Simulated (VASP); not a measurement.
# InBi under strain, part 4 of 5

How does the pressure of InBi answer to a change of volume? The bands are shown for each cell. All runs use PBEsol. The start is a cell from a database of measured crystal structures.

VASP 6.6.1; PBEsol; plane waves and PAW (In_d, Bi_d).

Still holding for the runs below: The k-mesh is coarse for a metal. Spin-orbit coupling is off here; with elements this heavy it splits and shifts levels by tenths of an eV or more.

So far, pressure (GPa): step 2 (reference run) -1.20; step 3 (bands, cell as listed) -1.19; step 4 (bands, volume times 1.04) -2.81; step 5 (bands, volume times 1.08) -4.07; step 6 (bands, sheared, principal strains -1.9, -0.9, +2.9 %) -1.07.

## (7) Bands, volume times 0.96

The cell is compressed evenly, with fractional positions held.

File INCAR:

```
SYSTEM = InBi
PREC = Accurate
ENCUT = 400
EDIFF = 1E-06
NELM = 100
ISMEAR = -1
SIGMA = 0.05
LREAL = .FALSE.
ALGO = Normal
GGA = PS
NBANDS = 42
LORBIT = 11
LWAVE = .FALSE.
LCHARG = .FALSE.
KPAR = 4
```

File POSCAR:

```
InBi
1.0
    4.9373565728      0.0000000000      0.0000000000
    0.0000000000      4.9373565728      0.0000000000
    0.0000000000      0.0000000000      4.7065191227
In Bi
2 2
Direct
    0.0000000000      0.0000000000      0.0000000000
    0.5000000000      0.5000000000      0.0000000000
    0.0000000000      0.5000000000      0.3930000000
    0.5000000000      0.0000000000      0.6070000000
```

File KPOINTS:

```
Automatic mesh
0
Gamma
6 6 6
0 0 0
```

File KPOINTS_OPT:

```
Line mode
16
Line-mode
Reciprocal
  0.00000000   0.00000000   0.00000000 GAMMA
  0.00000000   0.50000000   0.00000000 X

  0.00000000   0.50000000   0.00000000 X
  0.50000000   0.50000000   0.00000000 M

  0.50000000   0.50000000   0.00000000 M
  0.00000000   0.00000000   0.00000000 GAMMA

  0.00000000   0.00000000   0.00000000 GAMMA
  0.00000000   0.00000000   0.50000000 Z

  0.00000000   0.00000000   0.50000000 Z
  0.00000000   0.50000000   0.50000000 R

  0.00000000   0.50000000   0.50000000 R
  0.50000000   0.50000000   0.50000000 A

  0.50000000   0.50000000   0.50000000 A
  0.00000000   0.00000000   0.50000000 Z

  0.00000000   0.50000000   0.00000000 X
  0.00000000   0.50000000   0.50000000 R

  0.50000000   0.50000000   0.00000000 M
  0.50000000   0.50000000   0.50000000 A
```

Potentials, in the order of the species: In_d and Bi_d (PBE family, release 64).

Command:

```sh
mpirun -np 4 vasp_std
```

Output:

```text
[... set-up lines as in an earlier step ...]
 entering main loop
       N       E                     dE             d eps       ncg     rms          rms(c)
DAV:   1     0.584693769570E+03    0.58469E+03   -0.23291E+04  3368   0.149E+03
DAV:   2     0.569895482469E+02   -0.52770E+03   -0.51409E+03  3368   0.432E+02
DAV:   3    -0.113742762857E+02   -0.68364E+02   -0.67346E+02  3880   0.173E+02
DAV:   4    -0.145698874993E+02   -0.31956E+01   -0.31888E+01  3940   0.403E+01
DAV:   5    -0.147636980644E+02   -0.19381E+00   -0.19379E+00  5442   0.831E+00    0.348E+00
DAV:   6    -0.146738533982E+02    0.89845E-01   -0.15564E-01  4344   0.451E+00    0.182E+00
DAV:   7    -0.146541854390E+02    0.19668E-01   -0.64424E-02  4636   0.231E+00    0.378E-01
DAV:   8    -0.146534244962E+02    0.76094E-03   -0.87666E-03  4734   0.859E-01    0.137E-01
DAV:   9    -0.146533897583E+02    0.34738E-04   -0.49599E-04  5192   0.160E-01    0.405E-02
DAV:  10    -0.146533845584E+02    0.51999E-05   -0.37685E-05  4642   0.540E-02    0.134E-02
DAV:  11    -0.146533833395E+02    0.12188E-05   -0.28108E-06  3304   0.107E-02    0.245E-03
DAV:  12    -0.146533832138E+02    0.12577E-06   -0.72194E-07  2228   0.754E-03
   1 F= -.14653383E+02 E0= -.14649020E+02  d E =-.872618E-02
 Start KPOINTS_OPT (optional k-point list driver)
k-point batch [1-40\144]
       N       E                     dE             ncg
DAV:   1     0.809881569580E+04   -0.26885E+05     3408
DAV:   2    -0.131484194386E+05   -0.21247E+05     3376
DAV:   3    -0.159259953869E+05   -0.27776E+04     3820
DAV:   4    -0.160610812352E+05   -0.13509E+03     3846
DAV:   5    -0.160691936300E+05   -0.81124E+01     5372
DAV:   6    -0.160693023192E+05   -0.10869E+00     4948
DAV:   7    -0.160693054940E+05   -0.31747E-02     5194
DAV:   8    -0.160693055964E+05   -0.10248E-03     4866
DAV:   9    -0.160693055997E+05   -0.32679E-05     2682
DAV:  10    -0.160693056005E+05   -0.79574E-06     2312
[...]
k-point batch [121-144\144]
       N       E                     dE             ncg
DAV:   1     0.214438289563E+05   -0.29210E+05     2032
DAV:   2     0.878164969942E+04   -0.12662E+05     2040
DAV:   3     0.715926075571E+04   -0.16224E+04     2396
DAV:   4     0.708586336800E+04   -0.73397E+02     2454
DAV:   5     0.708147793363E+04   -0.43854E+01     3312
DAV:   6     0.708142879681E+04   -0.49137E-01     2932
DAV:   7     0.708142704718E+04   -0.17496E-02     3112
DAV:   8     0.708142698598E+04   -0.61207E-04     3066
DAV:   9     0.708142698439E+04   -0.15836E-05     1632
DAV:  10     0.708142698393E+04   -0.46350E-06     1396
```

The job ended after 74 s (4 MPI ranks of AMD EPYC 7R43, shared host; peak memory 1.1 GiB; 4.9 min of CPU time).

From OUTCAR (step 7):

```text
   ENCUT  =  400.0 eV  29.40 Ry    5.42 a.u.   8.05  8.05  7.68*2*pi/ulx,y,z

   NELECT =      56.0000    total number of electrons

 E-fermi :   7.3024

 k-point     1 :       0.0000    0.0000    0.0000
  band No.  band energies     occupation
    ...
     23       3.0257      2.00000
     24       3.7923      2.00000
     25       3.7923      2.00000
     26       4.5200      2.00000
     27       5.3045      2.00000
     28       8.1667      0.00000
     29       8.3608      0.00000
     30       8.3608      0.00000
     31      10.8069      0.00000
     32      10.8069      0.00000
    ...

  Total        0.3430921      0.3430921      1.1612380      0.0000000      0.0000000      0.0000000
  in kB        4.7910693      4.7910693     16.2159731      0.0000000      0.0000000      0.0000000
  external PRESSURE =       8.5993706 kB  Pullay stress =       0.0000000 kB

 POSITION                                       TOTAL-FORCE (eV/Angst)
 -----------------------------------------------------------------------------------
      0.00000      0.00000      0.00000        -0.000000     -0.000000      0.000000
      2.46868      2.46868      0.00000        -0.000000      0.000000      0.000000
      0.00000      2.46868      1.84966         0.000000      0.000000      0.185472
      2.46868      0.00000      2.85686        -0.000000      0.000000     -0.185472
 -----------------------------------------------------------------------------------
    total drift:                                0.000000     -0.000000      0.000000

  FREE ENERGIE OF THE ION-ELECTRON SYSTEM (eV)
  ---------------------------------------------------
  free  energy   TOTEN  =       -14.6533832138 eV

  energy  without entropy=      -14.6446570340  energy(sigma->0) =      -14.64902012

[... 4 parts as in an earlier step ...]

[... 12 further parts left out ...]
```

Numbers from this step:

| Item | Value |
| --- | --- |
| irreducible k-points | 40 |
| symmetry operations | 16 |
| free energy (TOTEN) | -14.65 eV |
| energy at zero smearing | -14.65 eV |
| Fermi energy | 7.302 eV |
| pressure | 0.8599 GPa |

Electronic bands along the path, in eV, zero at the Fermi level; # counts the bands kept:

```
          point     #3     #4     #5     #6     #7     #8    #9   #10
              Γ  -3.51  -2.78  -2.00   0.86   1.06   1.06  3.50  3.50
0.47 of the way  -3.12  -1.95  -0.82  -0.34   0.06   1.97  2.33  2.98
              X  -1.80  -1.80  -1.68  -1.68   1.39   1.39  3.03  3.03
0.47 of the way  -1.48  -1.48  -0.94  -0.94   2.08   2.08  2.46  2.46
              M  -0.91  -0.91   0.34   0.34   0.91   0.91  0.98  0.98
0.47 of the way  -2.12  -1.75  -0.95   0.44   0.76   1.31  2.42  3.26
              Γ  -3.51  -2.78  -2.00   0.86   1.06   1.06  3.50  3.50
0.47 of the way  -3.08  -2.57  -0.41   0.34   0.43   0.43  2.13  3.02
              Z  -1.90  -1.90  -1.23  -1.23  -1.06   0.89  2.99  3.69
0.53 of the way  -2.01  -1.53  -1.21  -0.93   0.44   1.66  2.38  2.76
              R  -1.23  -1.23  -0.87  -0.87  -0.04  -0.04  1.89  1.89
0.47 of the way  -3.29  -3.29  -2.03  -2.03   2.09   2.09  4.10  4.10
              A  -4.26  -4.26  -3.80  -3.80   4.39   4.39  6.18  6.18
0.53 of the way  -3.56  -3.31  -0.98  -0.46   0.81   1.91  2.67  3.40
              Z  -1.90  -1.90  -1.23  -1.23  -1.06   0.89  2.99  3.69
      jump to X  -1.80  -1.80  -1.68  -1.68   1.39   1.39  3.03  3.03
0.47 of the way  -1.80  -1.80  -1.47  -1.47   1.54   1.54  3.29  3.29
              R  -1.23  -1.23  -0.87  -0.87  -0.04  -0.04  1.89  1.89
      jump to M  -0.91  -0.91   0.34   0.34   0.91   0.91  0.98  0.98
0.47 of the way  -2.67  -2.67  -2.13  -2.13   3.41   3.41  3.42  3.42
              A  -4.26  -4.26  -3.80  -3.80   4.39   4.39  6.18  6.18
```

Of the projections kept (In, Bi), the largest for each band there; the rest of the weight can lie on other orbitals:

```
point       #3       #4       #5       #6       #7       #8       #9      #10
    Γ  Bi 0.67  In 0.96  Bi 0.68  Bi 0.91  Bi 0.78  Bi 0.78  In 0.57  In 0.57
    X  Bi 0.70  Bi 0.70  Bi 0.73  Bi 0.73  In 0.70  In 0.70  Bi 0.62  Bi 0.62
    M  Bi 0.67  Bi 0.67  Bi 0.54  Bi 0.54  Bi 0.60  Bi 0.60  In 0.54  In 0.54
    Γ  Bi 0.67  In 0.96  Bi 0.68  Bi 0.91  Bi 0.78  Bi 0.78  In 0.57  In 0.57
    Z  Bi 0.91  Bi 0.91  In 0.61  In 0.61  Bi 0.87  In 0.79  In 0.58  Bi 0.82
    R  Bi 0.67  Bi 0.67  Bi 0.79  Bi 0.79  In 0.58  In 0.58  In 0.74  In 0.74
```

Force by atom:

```
atom  x (eV/Å)  y (eV/Å)  z (eV/Å)   size
 In1     0.000     0.000     0.000  0.000
 In2     0.000     0.000     0.000  0.000
 Bi3     0.000     0.000     0.185  0.185
 Bi4     0.000     0.000    -0.185  0.185
```

 The pressure is 0.86 GPa.

Between step 3 and this run (cell volume -4.0 %) the value for the pressure moves from -1.19 GPa to 0.860 GPa.

## (8) Bands, volume times 0.92

The cell is scaled evenly once more. A prediction first. A parabola through the 4 pressures of evenly scaled cells so far, P = -1.19 -45.7 t +107 t² GPa with t = ln(V/V₁) and V₁ the volume at scale 1, gives 3.37 GPa at t = -0.0834.

INCAR is that of step 7.

File POSCAR:

```
InBi
1.0
    4.8678070752      0.0000000000      0.0000000000
    0.0000000000      4.8678070752      0.0000000000
    0.0000000000      0.0000000000      4.6402212899
In Bi
2 2
Direct
    0.0000000000      0.0000000000      0.0000000000
    0.5000000000      0.5000000000      0.0000000000
    0.0000000000      0.5000000000      0.3930000000
    0.5000000000      0.0000000000      0.6070000000
```

KPOINTS is that of step 7.

KPOINTS_OPT is that of step 7.

Command:

```sh
mpirun -np 4 vasp_std
```

Output:

```text
[... set-up lines as in an earlier step ...]
 entering main loop
       N       E                     dE             d eps       ncg     rms          rms(c)
DAV:   1     0.592736205084E+03    0.59274E+03   -0.23022E+04  3368   0.151E+03
DAV:   2     0.593692775284E+02   -0.53337E+03   -0.51869E+03  3376   0.439E+02
DAV:   3    -0.111548960271E+02   -0.70524E+02   -0.69454E+02  3806   0.175E+02
DAV:   4    -0.145191103917E+02   -0.33642E+01   -0.33566E+01  3982   0.411E+01
DAV:   5    -0.147076081709E+02   -0.18850E+00   -0.18847E+00  5378   0.824E+00    0.383E+00
DAV:   6    -0.146104397255E+02    0.97168E-01   -0.16409E-01  4368   0.476E+00    0.199E+00
DAV:   7    -0.145882793823E+02    0.22160E-01   -0.68876E-02  4652   0.244E+00    0.390E-01
DAV:   8    -0.145873698807E+02    0.90950E-03   -0.96489E-03  4728   0.908E-01    0.149E-01
DAV:   9    -0.145873072200E+02    0.62661E-04   -0.53553E-04  5222   0.168E-01    0.441E-02
DAV:  10    -0.145873015633E+02    0.56567E-05   -0.40939E-05  4522   0.570E-02    0.144E-02
DAV:  11    -0.145873001055E+02    0.14578E-05   -0.31786E-06  3522   0.116E-02    0.247E-03
DAV:  12    -0.145872999616E+02    0.14389E-06   -0.68587E-07  2192   0.729E-03
   1 F= -.14587300E+02 E0= -.14583069E+02  d E =-.846120E-02
 Start KPOINTS_OPT (optional k-point list driver)
k-point batch [1-40\144]
       N       E                     dE             ncg
DAV:   1     0.920825176967E+04   -0.25536E+05     3418
DAV:   2    -0.120850596109E+05   -0.21293E+05     3392
DAV:   3    -0.148844146930E+05   -0.27994E+04     3728
DAV:   4    -0.150179934633E+05   -0.13358E+03     3894
DAV:   5    -0.150258701319E+05   -0.78767E+01     5300
DAV:   6    -0.150259785660E+05   -0.10843E+00     4940
DAV:   7    -0.150259821127E+05   -0.35467E-02     5104
DAV:   8    -0.150259822278E+05   -0.11511E-03     5014
DAV:   9    -0.150259822310E+05   -0.31174E-05     2584
DAV:  10    -0.150259822318E+05   -0.87745E-06     2294
[...]
k-point batch [121-144\144]
       N       E                     dE             ncg
DAV:   1     0.224894301205E+05   -0.28305E+05     2024
DAV:   2     0.976646124175E+04   -0.12723E+05     2016
DAV:   3     0.810357986831E+04   -0.16629E+04     2352
DAV:   4     0.802751214376E+04   -0.76068E+02     2432
DAV:   5     0.802311126234E+04   -0.44009E+01     3232
DAV:   6     0.802305393052E+04   -0.57332E-01     2954
DAV:   7     0.802305187046E+04   -0.20601E-02     3120
DAV:   8     0.802305180249E+04   -0.67977E-04     2998
DAV:   9     0.802305180048E+04   -0.20056E-05     1688
DAV:  10     0.802305179998E+04   -0.49795E-06     1410
```

Run time: 73 s. Hardware: 4 MPI ranks; peak memory 1.1 GiB.

OUTCAR, selected parts (step 8):

```text
   ENCUT  =  400.0 eV  29.40 Ry    5.42 a.u.   7.94  7.94  7.57*2*pi/ulx,y,z

   NELECT =      56.0000    total number of electrons

 E-fermi :   7.8318

 k-point     1 :       0.0000    0.0000    0.0000
  band No.  band energies     occupation
    ...
     23       3.5665      2.00000
     24       4.1233      2.00000
     25       4.1233      2.00000
     26       5.0577      2.00000
     27       5.7072      2.00000
     28       8.7697      0.00000
     29       8.9231      0.00000
     30       8.9231      0.00000
     31      11.3891      0.00000
     32      11.3891      0.00000
    ...

  Total        2.1458857      2.1458857      2.8468557      0.0000000      0.0000000      0.0000000
  in kB       31.2688386     31.2688386     41.4830456      0.0000000      0.0000000      0.0000000
  external PRESSURE =      34.6735743 kB  Pullay stress =       0.0000000 kB

 POSITION                                       TOTAL-FORCE (eV/Angst)
 -----------------------------------------------------------------------------------
      0.00000      0.00000      0.00000        -0.000000      0.000000      0.000000
      2.43390      2.43390      0.00000         0.000000     -0.000000      0.000000
      0.00000      2.43390      1.82361         0.000000     -0.000000      0.337263
      2.43390      0.00000      2.81661        -0.000000      0.000000     -0.337263
 -----------------------------------------------------------------------------------
    total drift:                                0.000000     -0.000000      0.000000

  FREE ENERGIE OF THE ION-ELECTRON SYSTEM (eV)
  ---------------------------------------------------
  free  energy   TOTEN  =       -14.5872999616 eV

  energy  without entropy=      -14.5788387575  energy(sigma->0) =      -14.58306936

[... 4 parts as in an earlier step ...]

[... 12 further parts left out ...]
```

This step gave:

```
free energy (TOTEN)     : -14.59 eV
energy at zero smearing : -14.58 eV
Fermi energy            : 7.832 eV
pressure                : 3.467 GPa
```

The electronic bands at the labelled points (eV, zero at the Fermi level; # counts the bands kept):

```
          point     #3     #4     #5     #6     #7     #8    #9   #10
              Γ  -3.71  -2.77  -2.12   0.94   1.09   1.09  3.56  3.56
0.53 of the way  -3.17  -2.00  -1.07  -0.21   0.14   1.77  2.33  3.03
              X  -1.92  -1.92  -1.77  -1.77   1.33   1.33  3.23  3.23
0.47 of the way  -1.54  -1.54  -1.00  -1.00   2.20   2.20  2.50  2.50
              M  -0.95  -0.95   0.32   0.32   0.91   0.91  1.07  1.07
0.47 of the way  -2.25  -1.84  -0.98   0.53   0.77   1.33  2.42  3.27
              Γ  -3.71  -2.77  -2.12   0.94   1.09   1.09  3.56  3.56
0.47 of the way  -3.25  -2.55  -0.44   0.41   0.43   0.43  2.12  3.05
              Z  -2.01  -2.01  -1.33  -1.33  -1.13   0.81  3.18  3.81
0.53 of the way  -2.10  -1.61  -1.21  -1.01   0.48   1.76  2.41  2.83
              R  -1.25  -1.25  -0.93  -0.93  -0.02  -0.02  1.86  1.86
0.53 of the way  -3.69  -3.69  -2.45  -2.45   2.66   2.66  4.62  4.62
              A  -4.49  -4.49  -4.02  -4.02   4.63   4.63  6.41  6.41
0.47 of the way  -3.99  -3.72  -1.59  -0.87   1.18   2.58  3.29  3.99
              Z  -2.01  -2.01  -1.33  -1.33  -1.13   0.81  3.18  3.81
      jump to X  -1.92  -1.92  -1.77  -1.77   1.33   1.33  3.23  3.23
0.47 of the way  -1.87  -1.87  -1.57  -1.57   1.64   1.64  3.35  3.35
              R  -1.25  -1.25  -0.93  -0.93  -0.02  -0.02  1.86  1.86
      jump to M  -0.95  -0.95   0.32   0.32   0.91   0.91  1.07  1.07
0.47 of the way  -2.81  -2.81  -2.22  -2.22   3.55   3.55  3.60  3.60
              A  -4.49  -4.49  -4.02  -4.02   4.63   4.63  6.41  6.41
```

Of the projections kept (In, Bi), the largest for each band there; the rest of the weight can lie on other orbitals:

```
point       #3       #4       #5       #6       #7       #8       #9      #10
    Γ  Bi 0.67  In 0.95  Bi 0.67  Bi 0.90  Bi 0.77  Bi 0.77  In 0.57  In 0.57
    X  Bi 0.69  Bi 0.69  Bi 0.72  Bi 0.72  In 0.70  In 0.70  Bi 0.62  Bi 0.62
    M  Bi 0.67  Bi 0.67  Bi 0.53  Bi 0.53  Bi 0.60  Bi 0.60  In 0.55  In 0.55
    Γ  Bi 0.67  In 0.95  Bi 0.67  Bi 0.90  Bi 0.77  Bi 0.77  In 0.57  In 0.57
    Z  Bi 0.91  Bi 0.91  In 0.62  In 0.62  Bi 0.86  In 0.78  In 0.58  Bi 0.83
    R  Bi 0.68  Bi 0.68  Bi 0.78  Bi 0.78  In 0.59  In 0.59  In 0.73  In 0.73
```

Force by atom:

```
atom  x (eV/Å)  y (eV/Å)  z (eV/Å)   size
 In1     0.000     0.000     0.000  0.000
 In2     0.000     0.000     0.000  0.000
 Bi3     0.000     0.000     0.337  0.337
 Bi4     0.000     0.000    -0.337  0.337
```

 The pressure is 3.47 GPa. The parabola predicted 3.37 GPa, -0.10 GPa off.

[end of part 4 of 5]

[Lines on the potential files, build, host, timing and source positions are cut from VASP's logs without a mark.]

[Logs are printed without paths, hosts, clocks, repeated set-up lines and the standing remarks that a program may print on its own settings, such as how far it seeks lower states.]

[Hosts, paths, dates, database ids (printed as entryN), source tags and the programs' standing remarks are cut or masked in the printed files.]

[A measured line is paired with the nearest computed mode of its activity, which favours agreement.]

[In band tables of VASP the shares of atoms and orbitals are scaled to a sum of 1 inside the atoms' spheres.]
